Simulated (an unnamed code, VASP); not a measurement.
# Cross-check of CsSnBr3 between VASP and the unnamed code, part 2 of 2

One calculation is typed for both programs; each brings its own data sets and cutoff. How far apart do they land?

VASP 6.6.1 and the unnamed code.

So far: Starting point; VASP: electric field gradients, LDA.

## Step 3: unnamed code: electric field gradients, LDA

Level of this step: the unnamed code beside VASP: Kohn-Sham DFT, plane waves, LDA (unnamed code).

The unnamed code runs on its default PAW (the set named soft_2) files.

The same cell, functional (in two slightly different forms), mesh and smearing now go to the unnamed code, which takes its cutoff from its data sets.

File input.yaml:

```yaml
crystal:
  lattice:
    - [5.83900561, 0.0, 0.0]
    - [0.0, 5.83900561, 0.0]
    - [0.0, 0.0, 5.83900561]
  atoms:
    - { symbol: Cs, position: [0.0, 0.0, 0.0] }
    - { symbol: Sn, position: [0.5, 0.5, 0.5] }
    - { symbol: Br, position: [0.5, 0.0, 0.5] }
    - { symbol: Br, position: [0.5, 0.5, 0.0] }
    - { symbol: Br, position: [0.0, 0.5, 0.5] }
hamiltonian:
  xc: lda
  pseudopotentials: { kind: paw }
kpoints:
  mp_grid: { grid: [5, 5, 5] }
scf:
  occupations: { method: fermi_dirac, width: 0.05 }
  n_extra_bands: 5
output:
  forces: true
  stress: true
  eigenvalues: true
  efg: {}
```

Started as:

```console
dft run input.yaml --threads 2 --pin off --max-ram 4608MiB --backend cpu --events-out ev --progress --plain --runs-dir out
```

Numbers of over 12 decimals in the logs are rounded to 6 here.

The program printed:

```text
scf.n_extra_bands = 5 over 22 filled bands (N_el = 44.0): the run solves 27 bands
Sn, Cs: output.efg is read without spin–orbit coupling, which moves field gradients at and beside such atoms by some per cent and up to a factor of two; PAW files take it under magnetization.noncollinear and magnetization.spin_orbit
Engine: dft, aarch64-unknown-linux-gnu
Pseudopotentials: kind: paw
Pseudopotential: Cs, paw, valence charge 9, recommended cutoff 420 eV (normal), Cs.paw
Pseudopotential: Sn, paw, valence charge 14, recommended cutoff 420 eV (normal), Sn.paw
Pseudopotential: Br, paw, valence charge 7, recommended cutoff 420 eV (normal), Br.paw
Functional definition: SPW92
  exchange = slater_x
  correlation = pw_c
Crystal: 5 atoms, lattice volume = 199.075 Å³
Basis set: ecut = 420 eV, 3887 PW (Γ)
Bands: 27, of which v1, the nominal top of the filled ones, is band 22 counted from 1 (21 counted from 0)
Symmetry: 48 space group operations
Space group: Pm-3m (ITA 221), of the structure as read, at distance tolerance 5.8e-5 Å
k-points: 10 of 125
Non-local potential: Cs, projectors of the file, l = 0: 3, l = 1: 2, l = 2: 2, l = 3: 2
Non-local potential: Sn, projectors of the file, l = 0: 2, l = 1: 2, l = 2: 2, l = 3: 2
Non-local potential: Br, projectors of the file, l = 0: 2, l = 1: 2, l = 2: 2
PAW form: soft (Blöchl's): semilocal exchange-correlation on the pseudo side does not see the compensation charge
PAW frozen core: Cs, regenerated for the run's functional, and the local potential with it (the file was generated under x = pbe(κ = 0.804, μ = 0.219515), c = pbe(β = 0.066725))
PAW frozen core: Sn, regenerated for the run's functional, and the local potential with it (the file was generated under x = pbe(κ = 0.804, μ = 0.219515), c = pbe(β = 0.066725))
PAW frozen core: Br, regenerated for the run's functional, and the local potential with it (the file was generated under x = pbe(κ = 0.804, μ = 0.219515), c = pbe(β = 0.066725))
PAW one-centre angular grid: Cs, 194 points (default); XC on 64 Gauss nodes
PAW one-centre angular grid: Sn, 590 points (default); XC on 64 Gauss nodes
PAW one-centre angular grid: Br, 110 points (default); XC on 64 Gauss nodes
Initial density: superposition of atomic densities (neutral atoms: chi_scale 0, normalization atom), corrected by the library's trained network
Initial wavefunctions: pseudopotential atomic-orbital guess
Functional: x = slater, c = lda
SCF iter   1: F=—  HF=-19471.856844 eV  |F-HF|=—  |Δ(HF+E_count)|=         —  Δρ=3.77e-3  dr2=2.05e-2  ethr=1.77e-3  ⟨swp⟩=7.1  Hψ=1408  notcnv=0
preconditioner: auto → Resta (q_TF=auto, 2.121 Å⁻¹)  ε∞=3.2  [insulator: Δε(μ)=1.830 eV  Ē_g=9.961 eV  σ=0.050 eV  W_gap=1.00  n_scr=26 (ndim 8)  ℏωp=14.9 eV  f_vac=0.047  D(μ)=0.00/eV (n_scr^D=0)  ε∞_Penn≈3.2]
SCF iter   2: F=—  HF=-19471.851205 eV  |F-HF|=—  |Δ(HF+E_count)|=   5.64e-3  Δρ=1.94e-3  dr2=6.50e-3  ethr=4.66e-5  ⟨swp⟩=2.8  Hψ=553  notcnv=0  defer=3
SCF iter   3: F=—  HF=-19471.849632 eV  |F-HF|=—  |Δ(HF+E_count)|=   1.57e-3  Δρ=2.71e-4  dr2=2.66e-4  ethr=1.48e-5  ⟨swp⟩=3.0  Hψ=501  notcnv=0  defer=4
SCF iter   4: F=—  HF=-19471.849615 eV  |F-HF|=—  |Δ(HF+E_count)|=   1.69e-5  Δρ=7.09e-5  dr2=2.16e-5  ethr=6.05e-7  ⟨swp⟩=3.0  Hψ=473  notcnv=0  defer=4
SCF iter   5: F=—  HF=-19471.849613 eV  |F-HF|=—  |Δ(HF+E_count)|=   2.44e-6  Δρ=3.00e-5  dr2=2.21e-6  ethr=4.90e-8  ⟨swp⟩=2.0  Hψ=474  notcnv=0  defer=5
SCF iter   6: F=-19471.849612 eV  HF=-19471.849612 eV  |F-HF|=3.13e-9  |Δ(HF+E_count)|=   7.49e-7  Δρ=4.60e-6  dr2=6.28e-8  ethr=2.27e-10  ⟨swp⟩=8.8  Hψ=1615  notcnv=0
SCF 1 converged in 6 iterations: F = -19471.849612 eV  dr2 = 6.28e-8
  greatest PAW one-centre occupation: 0.993 electrons in one spin orbital (limit 2), on the Sn atom at site 1 (counted from 0), in its partial waves of l = 2
SCF converged after 6 iterations
Free energy (F): -19471.849612 eV
Harris-Foulkes:  -19471.849612 eV  (|F-HF|=3.13e-9)
Internal energy: -19471.849612 eV  (E = F + TS)
E sigma→0 (E₀):  -19471.849612 eV
Fermi energy:    4.113205 eV
--- Per-component energies (eV) ---
  E_band       = -301.656543
  E_kinetic    = 727.530466
  E_local      = -2546.707004  (includes V_loc(G=0)·N_el)
  E_nonlocal   = 219.061237
  E_hartree    = 1122.583293
  E_xc         = -1335.162523
  E_vxc        = -539.007203  (∫ρ·V_xc dr)
  E_paw        = -15375.660292  (= ΣΔE_a)
  E_vpaw       = -407.701411  (= ΣTr[D̂ρ^β])
  E_aug_tail   = -0.000002  (compensation charges beyond the density's cutoff)
  E_ewald      = -2284.809775
  E_core_change = 1.314988  (= ΣΔE_core)
  E_smearing   = -0.000000  (= −TS)
  E_closure    = 0.000000  (closes the sum)
  Σ components = -19471.849612   (vs F -19471.849612, Δ=0.00e0)
--- Forces (eV/Å), atoms counted from 1 ---
  atom   1  Cs    -0.00000000     0.00000000    -0.00000000
  atom   2  Sn     0.00000000     0.00000000    -0.00000000
  atom   3  Br     0.00000000     0.00000000    -0.00000000
  atom   4  Br     0.00000000    -0.00000000     0.00000000
  atom   5  Br     0.00000000     0.00000000    -0.00000000
  max |Σ_I F_I| component: 1.10e-29 eV/Å
--- Stress (GPa, compression-positive) ---
       -2.017228      -0.000000       0.000000
       -0.000000      -2.017228       0.000000
        0.000000       0.000000      -2.017228
  P = ⅓ Tr σ = -2.0172 GPa (-20.172 kbar)
--- PAW observables at the nuclei: V_zz in 10²¹ V/m², potentials from the cell's mean, atoms counted from 1 ---
  atom   1  Cs V_zz =    -0.000000   η = 0.0000   by run symmetry: forbidden
            electrostatic potential = -9372.338867 V   contact ρ = none
  atom   2  Sn V_zz =    +0.000000   η = 0.0000   by run symmetry: forbidden
            electrostatic potential = -8166.275344 V   contact ρ = none
  atom   3  Br V_zz =   +25.002584   η = 0.0000   by run symmetry: allowed
            electrostatic potential = -4906.082957 V   contact ρ = none
  atom   4  Br V_zz =   +25.002584   η = 0.0000   by run symmetry: allowed
            electrostatic potential = -4906.082957 V   contact ρ = none
  atom   5  Br V_zz =   +25.002584   η = 0.0000   by run symmetry: allowed
            electrostatic potential = -4906.082957 V   contact ρ = none
--- Band table (eV; the first three rows and the last of 10) ---
  k-point 0: bands = [... 18 lower, 1.2363, 1.3686, 1.3686, 1.3686, 6.1099, 7.2664, 7.2664, 7.9863, ... 1 higher]
  k-point 1: bands = [... 18 lower, 1.1836, 1.3192, 1.3192, 1.3869, 6.5148, 7.5000, 7.5808, 7.8259, ... 1 higher]
  k-point 2: bands = [... 18 lower, 1.1024, 1.2563, 1.2563, 1.9541, 5.9578, 7.4067, 8.0735, 8.2146, ... 1 higher]
  k-point 9: bands = [... 18 lower, 1.6442, 1.6442, 1.6930, 3.2109, 5.0504, 5.0504, 5.4657, 7.8193, ... 1 higher]
```

It took 5.6 s on 2 threads of Arm Neoverse N1, shared host; peak memory 0.5 GiB; 9.8 s of CPU time.

The run ends at a pressure of -2.02 GPa.

## Step 4: Comparison

Known differences besides the PAW data sets themselves: the two LDA forms differ slightly; the unnamed code adds the response of the frozen cores to the gradients, VASP leaves it out; the cutoff is 420 eV in the unnamed code and 400 eV in VASP. Total energies have different zeros and are not compared.

Both answers:

| quantity | unnamed code | VASP | difference |
| --- | --- | --- | --- |
| pressure (GPa) | -2.02 | -2.01 | -0.01 |
| gap on the k mesh (eV) | 1.840 | 1.822 | +0.018 |
| Vzz at Br3 (V/Å²) | 250.0 | 238.6 | +11.5 |
| Vzz at Br4 (V/Å²) | 250.0 | 238.6 | +11.5 |
| Vzz at Br5 (V/Å²) | 250.0 | 238.6 | +11.5 |

The unnamed code's pressure holds a Pulay correction of 0.02 GPa; VASP's holds none.

## Step 5: unnamed code: electric field gradients, PBE

Field gradients test the density near the nuclei, where the PAW reconstruction matters most.

input.yaml, as its differences from that of step 3:

```diff
@@ -12,3 +12,3 @@
 hamiltonian:
-  xc: lda
+  xc: pbe
   pseudopotentials: { kind: paw }
```

The program printed:

```text
[...]
Crystal: 5 atoms, lattice volume = 199.075 Å³
Basis set: ecut = 420 eV, 3887 PW (Γ), exchange–correlation on 80×80×80 points (8 copies of the dense FFT grid, shifted against one another)
Bands: 27, of which v1, the nominal top of the filled ones, is band 22 counted from 1 (21 counted from 0)
Symmetry: 48 space group operations
[...]
k-points: 10 of 125
[...]
k-point 0: bands = [... 18 lower, 1.5284, 1.6591, 1.6591, 1.6591, 6.7825, 7.8225, 7.8225, 8.4740, ... 1 higher]
  k-point 1: bands = [... 18 lower, 1.4808, 1.6115, 1.6115, 1.6969, 7.1722, 8.0513, 8.1251, 8.2761, ... 1 higher]
  k-point 2: bands = [... 18 lower, 1.4071, 1.5515, 1.5515, 2.3097, 6.4001, 8.0288, 8.6641, 8.7336, ... 1 higher]
  k-point 9: bands = [... 18 lower, 1.9275, 1.9275, 1.9723, 3.6359, 5.5122, 5.5122, 5.9316, 8.4283, ... 1 higher]
[key lines of the parts left out:]
SCF converged after 6 iterations
Free energy (F): -20050.749428 eV
Fermi energy:    4.556580 eV
P = ⅓ Tr σ = 0.4990 GPa (4.990 kbar)
```

Run time: 5.7 s. Hardware: 2 threads; peak memory 0.52 GiB; 10 s of CPU time.

The run ends at a pressure of 0.50 GPa.

## Step 6: VASP: electric field gradients, PBE

The same cell, functional, mesh and smearing now go to VASP, with its own data sets and cutoff.

File INCAR:

```
SYSTEM = CsSnBr3
PREC = Accurate
ENCUT = 400
EDIFF = 1E-07
NELM = 100
ISMEAR = -1
SIGMA = 0.05
LREAL = .FALSE.
ALGO = Normal
GGA = PE
NBANDS = 28
LORBIT = 11
LWAVE = .FALSE.
LCHARG = .FALSE.
KPAR = 2
LEFG = .TRUE.
ICORELEVEL = 1
LASPH = .TRUE.
```

File POSCAR:

```
CsSnBr3
1.0
    5.8390056100      0.0000000000      0.0000000000
    0.0000000000      5.8390056100      0.0000000000
    0.0000000000      0.0000000000      5.8390056100
Cs Sn Br
1 1 3
Direct
    0.0000000000      0.0000000000      0.0000000000
    0.5000000000      0.5000000000      0.5000000000
    0.5000000000      0.0000000000      0.5000000000
    0.5000000000      0.5000000000      0.0000000000
    0.0000000000      0.5000000000      0.5000000000
```

File KPOINTS:

```
Automatic mesh
0
Gamma
5 5 5
0 0 0
```

The projector-augmented-wave data sets are Cs_sv, Sn_d and Br (PBE family, release 64).

Started as:

```console
mpirun -np 2 vasp_std
```

The program printed:

```text
[banner, memory and clock lines left out]
running    2 mpi-ranks, on    1 nodes
[...]
LDA part: xc-table for (Slater+PW92), standard interpolation
 POSCAR, INCAR and KPOINTS ok, starting setup
[...]
entering main loop
       N       E                     dE             d eps       ncg     rms          rms(c)
DAV:   1     0.358015210692E+03    0.35802E+03   -0.16801E+04   560   0.127E+03
DAV:   2     0.307672723752E+02   -0.32725E+03   -0.31505E+03   676   0.302E+02
DAV:   3    -0.145250139256E+02   -0.45292E+02   -0.44871E+02   636   0.124E+02
DAV:   4    -0.162854626081E+02   -0.17604E+01   -0.17521E+01   704   0.299E+01
[...]
DAV:  13    -0.158484283622E+02    0.12652E-06   -0.66499E-07   716   0.483E-03    0.515E-03
DAV:  14    -0.158484280217E+02    0.34053E-06   -0.13895E-06   724   0.941E-03    0.837E-04
DAV:  15    -0.158484280547E+02   -0.33049E-07   -0.64899E-08   532   0.132E-03
ion   1
     0.0000000     0.0000000     0.0000000    -0.0000000    -0.0000000    -0.0000000
[...]
0.0000000    -0.0000000    -0.0000000  -189.9964425     0.0000000     0.0000000
     0.0000501    -0.0000000    -0.0000000  -189.9873906     0.0000000     0.0000000
     0.0000689    -0.0000000    -0.0000000  -189.9823363     0.0000000     0.0000000
     0.0000949    -0.0000000    -0.0000000  -189.9741556     0.0000000     0.0000000
     0.0001307    -0.0000000    -0.0000000  -189.9609790     0.0000000     0.0000000

ion   5
     0.0000000     0.0000000     0.0000000     1.7079470    -0.0000000    -2.9582510
     0.0000501     0.0000000     0.0000000     1.7079470    -0.0000000    -2.9582510
     0.0000689     0.0000000     0.0000000     1.7079470    -0.0000000    -2.9582509
     0.0000949     0.0000000     0.0000000     1.7079470    -0.0000000    -2.9582509
     0.0001307     0.0000000     0.0000000     1.7079469    -0.0000000    -2.9582508

     0.0000000     0.0000000     0.0000000    94.9982212    -0.0000000  -164.5417458
     0.0000501     0.0000000     0.0000000    94.9936953    -0.0000000  -164.5339067
     0.0000689     0.0000000     0.0000000    94.9911682    -0.0000000  -164.5295295
     0.0000949     0.0000000     0.0000000    94.9870778    -0.0000000  -164.5224448
     0.0001307     0.0000000     0.0000000    94.9804895    -0.0000000  -164.5110336

   1 F= -.15848428E+02 E0= -.15848428E+02  d E =-.257724E-08
```

OUTCAR, selected parts (step 6):

```text
  Total        0.5830005      0.5830005      0.5830005     -0.0000000      0.0000000     -0.0000000
  in kB        4.6920522      4.6920522      4.6920522     -0.0000000      0.0000000     -0.0000000
  external PRESSURE =       4.6920522 kB  Pullay stress =       0.0000000 kB

  FREE ENERGIE OF THE ION-ELECTRON SYSTEM (eV)
  ---------------------------------------------------
  free  energy   TOTEN  =       -15.8484280547 eV

  energy  without entropy=      -15.8484280522  energy(sigma->0) =      -15.84842805

[... 3 parts as in an earlier step ...]

[... 1 further part left out ...]
[key lines of the parts left out:]
E-fermi :   2.1862
```

The run ends at a pressure of 0.47 GPa.

## Step 7: Differences

Both answers:

| quantity | unnamed code | VASP | difference |
| --- | --- | --- | --- |
| pressure (GPa) | 0.50 | 0.47 | +0.03 |
| gap on the k mesh (eV) | 1.876 | 1.875 | +0.001 |
| Vzz at Br3 (V/Å²) | 250.4 | 240.2 | +10.3 |
| Vzz at Br4 (V/Å²) | 250.4 | 240.2 | +10.3 |
| Vzz at Br5 (V/Å²) | 250.4 | 240.2 | +10.3 |

The unnamed code's pressure holds a Pulay correction of 0.01 GPa; VASP's holds none.

## Step 8: VASP: electric field gradients, PBEsol

Field gradients test the density near the nuclei, where the PAW reconstruction matters most.

INCAR, as its differences from that of step 6:

```diff
@@ -9,3 +9,3 @@
 ALGO = Normal
-GGA = PE
+GGA = PS
 NBANDS = 28
```

POSCAR is that of step 6.

KPOINTS is that of step 6.

Started as:

```console
mpirun -np 2 vasp_std
```

The program printed:

```text
[banner, memory and clock lines left out]
running    2 mpi-ranks, on    1 nodes
[...]
[... a notice as in an earlier step ...]

 LDA part: xc-table for (Slater+PW92), standard interpolation
 POSCAR, INCAR and KPOINTS ok, starting setup
[...]
entering main loop
       N       E                     dE             d eps       ncg     rms          rms(c)
DAV:   1     0.355403124915E+03    0.35540E+03   -0.16762E+04   560   0.127E+03
DAV:   2     0.298820532655E+02   -0.32552E+03   -0.31340E+03   676   0.302E+02
DAV:   3    -0.154201443977E+02   -0.45302E+02   -0.44872E+02   640   0.123E+02
DAV:   4    -0.172052672777E+02   -0.17851E+01   -0.17761E+01   688   0.300E+01
[...]
DAV:  12    -0.168160934503E+02   -0.35191E-05   -0.19247E-05   736   0.257E-02    0.943E-03
DAV:  13    -0.168160935897E+02   -0.13946E-06   -0.81911E-07   728   0.528E-03    0.428E-03
DAV:  14    -0.168160935153E+02    0.74389E-07   -0.99924E-07   772   0.828E-03
ion   1
[...]
0.0000000    -0.0000000     0.0000000  -193.1667165     0.0000000     0.0000000
     0.0000501    -0.0000000     0.0000000  -193.1575155     0.0000000     0.0000000
     0.0000689    -0.0000000     0.0000000  -193.1523782     0.0000000     0.0000000
     0.0000949    -0.0000000     0.0000000  -193.1440631     0.0000000     0.0000000
     0.0001307    -0.0000000     0.0000000  -193.1306702     0.0000000     0.0000000

ion   5
     0.0000000    -0.0000000    -0.0000000     1.7350463     0.0000000    -3.0051884
     0.0000501    -0.0000000    -0.0000000     1.7350463     0.0000000    -3.0051884
     0.0000689    -0.0000000    -0.0000000     1.7350463     0.0000000    -3.0051883
     0.0000949    -0.0000000    -0.0000000     1.7350463     0.0000000    -3.0051883
     0.0001307    -0.0000000    -0.0000000     1.7350462     0.0000000    -3.0051882

     0.0000000     0.0000000    -0.0000000    96.5833582    -0.0000000  -167.2872836
     0.0000501     0.0000000    -0.0000000    96.5787578    -0.0000000  -167.2793154
     0.0000689     0.0000000    -0.0000000    96.5761891    -0.0000000  -167.2748663
     0.0000949     0.0000000    -0.0000000    96.5720315    -0.0000000  -167.2676652
     0.0001307     0.0000000    -0.0000000    96.5653351    -0.0000000  -167.2560667

   1 F= -.16816094E+02 E0= -.16816094E+02  d E =-.396260E-08
```

Parts of OUTCAR (step 8):

```text
  Total       -1.1418428     -1.1418428     -1.1418428      0.0000000      0.0000000     -0.0000000
  in kB       -9.1896769     -9.1896769     -9.1896769      0.0000000      0.0000000     -0.0000000
  external PRESSURE =      -9.1896769 kB  Pullay stress =       0.0000000 kB

  FREE ENERGIE OF THE ION-ELECTRON SYSTEM (eV)
  ---------------------------------------------------
  free  energy   TOTEN  =       -16.8160935153 eV

  energy  without entropy=      -16.8160935114  energy(sigma->0) =      -16.81609351

[... 3 parts as in an earlier step ...]

[... 1 further part left out ...]
[key lines of the parts left out:]
E-fermi :   2.0134
```

The run ends at a pressure of -0.92 GPa.

## Step 9: unnamed code: electric field gradients, PBEsol

The same cell, functional, mesh and smearing now go to the unnamed code, which takes its cutoff from its data sets.

input.yaml, as its differences from that of step 5:

```diff
@@ -12,3 +12,3 @@
 hamiltonian:
-  xc: pbe
+  xc: pbesol
   pseudopotentials: { kind: paw }
@@ -24 +24,5 @@
   efg: {}
+  write_density: true
+  write_potential: true
+  elf: true
+  volumetric_format: npy
```

Started as:

```console
dft run input.yaml --threads 2 --pin off --max-ram 4608MiB --backend cpu --events-out ev --progress --plain --runs-dir out
```

The program printed:

```text
[...]
Crystal: 5 atoms, lattice volume = 199.075 Å³
Basis set: ecut = 420 eV, 3887 PW (Γ), exchange–correlation on 80×80×80 points (8 copies of the dense FFT grid, shifted against one another)
Bands: 27, of which v1, the nominal top of the filled ones, is band 22 counted from 1 (21 counted from 0)
Symmetry: 48 space group operations
[...]
k-points: 10 of 125
[...]
k-point 0: bands = [... 18 lower, 1.4207, 1.5525, 1.5525, 1.5525, 6.5439, 7.6380, 7.6380, 8.2730, ... 1 higher]
  k-point 1: bands = [... 18 lower, 1.3713, 1.5040, 1.5040, 1.5845, 6.9385, 7.8640, 7.9463, 8.1081, ... 1 higher]
  k-point 2: bands = [... 18 lower, 1.2951, 1.4432, 1.4432, 2.1839, 6.2215, 7.8156, 8.4530, 8.5682, ... 1 higher]
  k-point 9: bands = [... 18 lower, 1.8248, 1.8248, 1.8717, 3.4815, 5.3139, 5.3139, 5.7467, 8.2150, ... 1 higher]
[key lines of the parts left out:]
SCF converged after 7 iterations
Free energy (F): -19751.065697 eV
Fermi energy:    4.380232 eV
P = ⅓ Tr σ = -0.8977 GPa (-8.977 kbar)
```

It took 7.1 s on 2 threads; peak memory 0.55 GiB.

The run ends at a pressure of -0.90 GPa.

## Step 10: Side by side

The two programs side by side:

| quantity | unnamed code | VASP | difference |
| --- | --- | --- | --- |
| pressure (GPa) | -0.90 | -0.92 | +0.02 |
| gap on the k mesh (eV) | 1.832 | 1.830 | +0.002 |
| Vzz at Br3 (V/Å²) | 254.5 | 244.1 | +10.4 |
| Vzz at Br4 (V/Å²) | 254.5 | 244.1 | +10.4 |
| Vzz at Br5 (V/Å²) | 254.5 | 244.1 | +10.4 |

The unnamed code's pressure holds a Pulay correction of 0.01 GPa; VASP's holds none.

## Step 11: Results

| Item | Value |
| --- | --- |
| difference in Vzz at Br3 (electric field gradients, LDA) | 11 V/Å² |
| difference in Vzz at Br3 (electric field gradients, PBE) | 10 V/Å² |
| difference in Vzz at Br3 (electric field gradients, PBEsol) | 10 V/Å² |

**Reading.** The difference in Vzz at Br3 is 11 V/Å² (electric field gradients, LDA). 1 further run on this material is not shown. How closely two codes agree says nothing of how well the functional describes the real material.

[Lines on the potential files, build, host, timing and source positions are cut from VASP's logs without a mark.]

[Logs are printed without paths, hosts, clocks, repeated set-up lines and the standing remarks that a program may print on its own settings, such as how far it seeks lower states.]

[Hosts, paths, dates, database ids (printed as entryN), source tags and the programs' standing remarks are cut or masked in the printed files.]
